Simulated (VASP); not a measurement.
# AlInSb2 (P-4m2) in VASP: notebook, part 2 of 2

VASP 6.6.1. Earlier steps stand in the parts before.

## (4) Single point, PBE

File INCAR:

```
  PREC = Accurate
  ENCUT = 520
  EDIFF = 1E-6
  ISMEAR = 0
  SIGMA = 0.03
  LREAL = False
  LASPH = True
  NELM = 60
  ALGO = Fast
  ISIF = 2
  LWAVE = False
  LCHARG = False
  GGA = PE
  NBANDS = 21
```

File KPOINTS:

```
Automatic mesh
0
Gamma
  8 8 6
```

File POSCAR:

```
AlInSb2
1.0
    4.6004969372      0.0000000000      0.0000000000
    0.0000000000      4.6004969372      0.0000000000
    0.0000000000      0.0000000000      6.2580559836
Al In Sb
1 1 2
Direct
    0.0000000000      0.0000000000      0.0000000000
    0.5000000000      0.5000000000      0.5000000000
    0.0000000000      0.5000000000      0.2323865169
    0.5000000000      0.0000000000      0.7676134831
```

Potentials or basis: VASP PAW PBE potentials, release 64 (Al, In_d, Sb).

Run with:

```bash
> cat potpaw_PBE.64/Al/POTCAR potpaw_PBE.64/In_d/POTCAR potpaw_PBE.64/Sb/POTCAR > POTCAR
> mpirun -np 1 vasp_std > vasp.out
```

OUTCAR:

```text
PREC = Accurate
   ENCUT = 520
   EDIFF = 1E-6
   ISMEAR = 0
   LREAL = False
   LASPH = True
   NELM = 60
   ISIF = 2
   GGA = PE

 ion  position               nearest neighbor table
   1  0.000  0.000  0.000-   3 2.72   4 2.72   3 2.72   4 2.72
   2  0.500  0.500  0.500-   3 2.85   4 2.85   4 2.85   3 2.85
   3  0.000  0.500  0.232-   1 2.72   1 2.72   2 2.85   2 2.85
   4  0.500  0.000  0.768-   1 2.72   1 2.72   2 2.85   2 2.85

  LATTYP: Found a simple tetragonal cell.
[... 777 lines left out ...]
  FORCE on cell =-STRESS in cart. coord.  units (eV):
  Direction    XX          YY          ZZ          XY          YZ          ZX
  --------------------------------------------------------------------------------------
  -------------------------------------------------------------------------------------
  Total       -0.3199985     -0.3199985      0.7008861      0.0000000      0.0000000      0.0000000
  in kB       -3.8708784     -3.8708784      8.4783065      0.0000000      0.0000000      0.0000000
  external PRESSURE =       0.2455165 kB  Pullay stress =       0.0000000 kB

 VOLUME and BASIS-vectors are now :
 -----------------------------------------------------------------------------
  energy-cutoff  :      520.00
  volume of cell :      132.45
      direct lattice vectors                 reciprocal lattice vectors
     4.600496937  0.000000000  0.000000000     0.217367822  0.000000000  0.000000000
     0.000000000  4.600496937  0.000000000     0.000000000  0.217367822  0.000000000
     0.000000000  0.000000000  6.258055984     0.000000000  0.000000000  0.159794032

 POSITION                                       TOTAL-FORCE (eV/Angst)
 -----------------------------------------------------------------------------------
      0.00000      0.00000      0.00000        -0.000000      0.000000      0.000000
      2.30025      2.30025      3.12903         0.000000     -0.000000      0.000000
      0.00000      2.30025      1.45429        -0.000000     -0.000000     -0.013888
      2.30025      0.00000      4.80377        -0.000000     -0.000000      0.013888
 -----------------------------------------------------------------------------------
    total drift:                                0.000000      0.000000      0.000000

  FREE ENERGIE OF THE ION-ELECTRON SYSTEM (eV)
  ---------------------------------------------------
  free  energy   TOTEN  =       -15.1112697779 eV

  energy  without entropy=      -15.1112697779  energy(sigma->0) =      -15.11126978
```

OSZICAR:

```text
N       E                     dE             d eps       ncg     rms          rms(c)
DAV:   1     0.164764801251E+03    0.16476E+03   -0.10122E+04  2520   0.109E+03
DAV:   2    -0.110465242145E+01   -0.16587E+03   -0.15949E+03  2724   0.263E+02
DAV:   3    -0.148102078605E+02   -0.13706E+02   -0.13502E+02  3117   0.817E+01
DAV:   4    -0.152734501703E+02   -0.46324E+00   -0.46275E+00  2995   0.171E+01
DAV:   5    -0.152973225774E+02   -0.23872E-01   -0.23871E-01  3833   0.374E+00    0.512E+00
RMM:   6    -0.151364055982E+02    0.16092E+00   -0.20862E-01  2916   0.354E+00    0.298E+00
RMM:   7    -0.151097534518E+02    0.26652E-01   -0.17862E-01  2743   0.217E+00    0.633E-01
RMM:   8    -0.151097116519E+02    0.41800E-04   -0.24192E-02  2969   0.155E+00    0.185E-01
RMM:   9    -0.151109317564E+02   -0.12201E-02   -0.74663E-03  3616   0.664E-01    0.117E-01
RMM:  10    -0.151111481449E+02   -0.21639E-03   -0.16302E-03  4121   0.323E-01    0.117E-01
RMM:  11    -0.151112412602E+02   -0.93115E-04   -0.21727E-04  3119   0.120E-01    0.476E-02
RMM:  12    -0.151112652660E+02   -0.24006E-04   -0.10176E-04  3355   0.784E-02    0.933E-03
RMM:  13    -0.151112692470E+02   -0.39810E-05   -0.37537E-05  4175   0.399E-02    0.200E-02
RMM:  14    -0.151112697779E+02   -0.53095E-06   -0.46183E-06  2823   0.154E-02
   1 F= -.15111270E+02 E0= -.15111270E+02  d E =-.644986E-14
```

stdout:

```text
POSCAR found type information on POSCAR AlInSb
 POSCAR found :  3 types and       4 ions
 scaLAPACK will be used
 LDA part: xc-table for (Slater+PW92), standard interpolation
 POSCAR, INCAR and KPOINTS ok, starting setup
 FFT: planning ... GRIDC
 FFT: planning ... GRID_SOFT
 FFT: planning ... GRID
 WAVECAR not read
 entering main loop
```

Wall time 2.3 min (1 thread of Intel Xeon Platinum 8375C at 2.90GHz (Ice Lake), shared host); peak memory 0.36 GiB.

Results:

```yaml
Free_energy: -15.1113 eV
Pressure: 0.0 GPa
Largest_force: 0.014 eV/Å
Band_gap_on_the_k_mesh: 0.32 eV, direct
```

Forces on the atoms (eV/Å):
```
Al   0.000  0.000  0.000
In   0.000  0.000  0.000
Sb   0.000  0.000 -0.014
Sb   0.000  0.000  0.014
```

Stress tensor (GPa, compression positive):
```
-0.39  0.00  0.00
 0.00 -0.39  0.00
 0.00  0.00  0.85
```

Caveat: spin-orbit coupling is left out, which moves the levels of the heavy elements. A k mesh can miss the band edges.

## (5) Overview

| cell | gap on the mesh (eV) | pressure (GPa) | largest force (eV/Å) |
| --- | --- | --- | --- |
| shift of Sb3 along [0 0 1], its symmetry partners moved alike: -0.125 Å in the relaxed cell; c/a of the conventional cell at fixed volume 1.3603 | 0.25 | 0.3 | 0.97 |
| shift of Sb3 along [0 0 1], its symmetry partners moved alike: +0.000 Å in the relaxed cell; c/a of the conventional cell at fixed volume 1.4737 | 0.19 | 0.1 | 0.04 |
| shift of Sb3 along [0 0 1], its symmetry partners moved alike: +0.000 Å in the relaxed cell; c/a of the conventional cell at fixed volume 1.3603 | 0.32 | 0.0 | 0.01 |

Alike in all rows: task single point; level PBE; potentials or basis VASP PAW PBE potentials, release 64 (Al, In_d, Sb); no spin polarisation; k mesh 8 × 8 × 6; cutoff (eV) 520; smearing gaussian 0.03 eV.

Caveats: spin-orbit coupling is left out, which moves the levels of the heavy elements.

Total energies depend on the potentials used, so only differences within one code and one set of settings carry meaning.
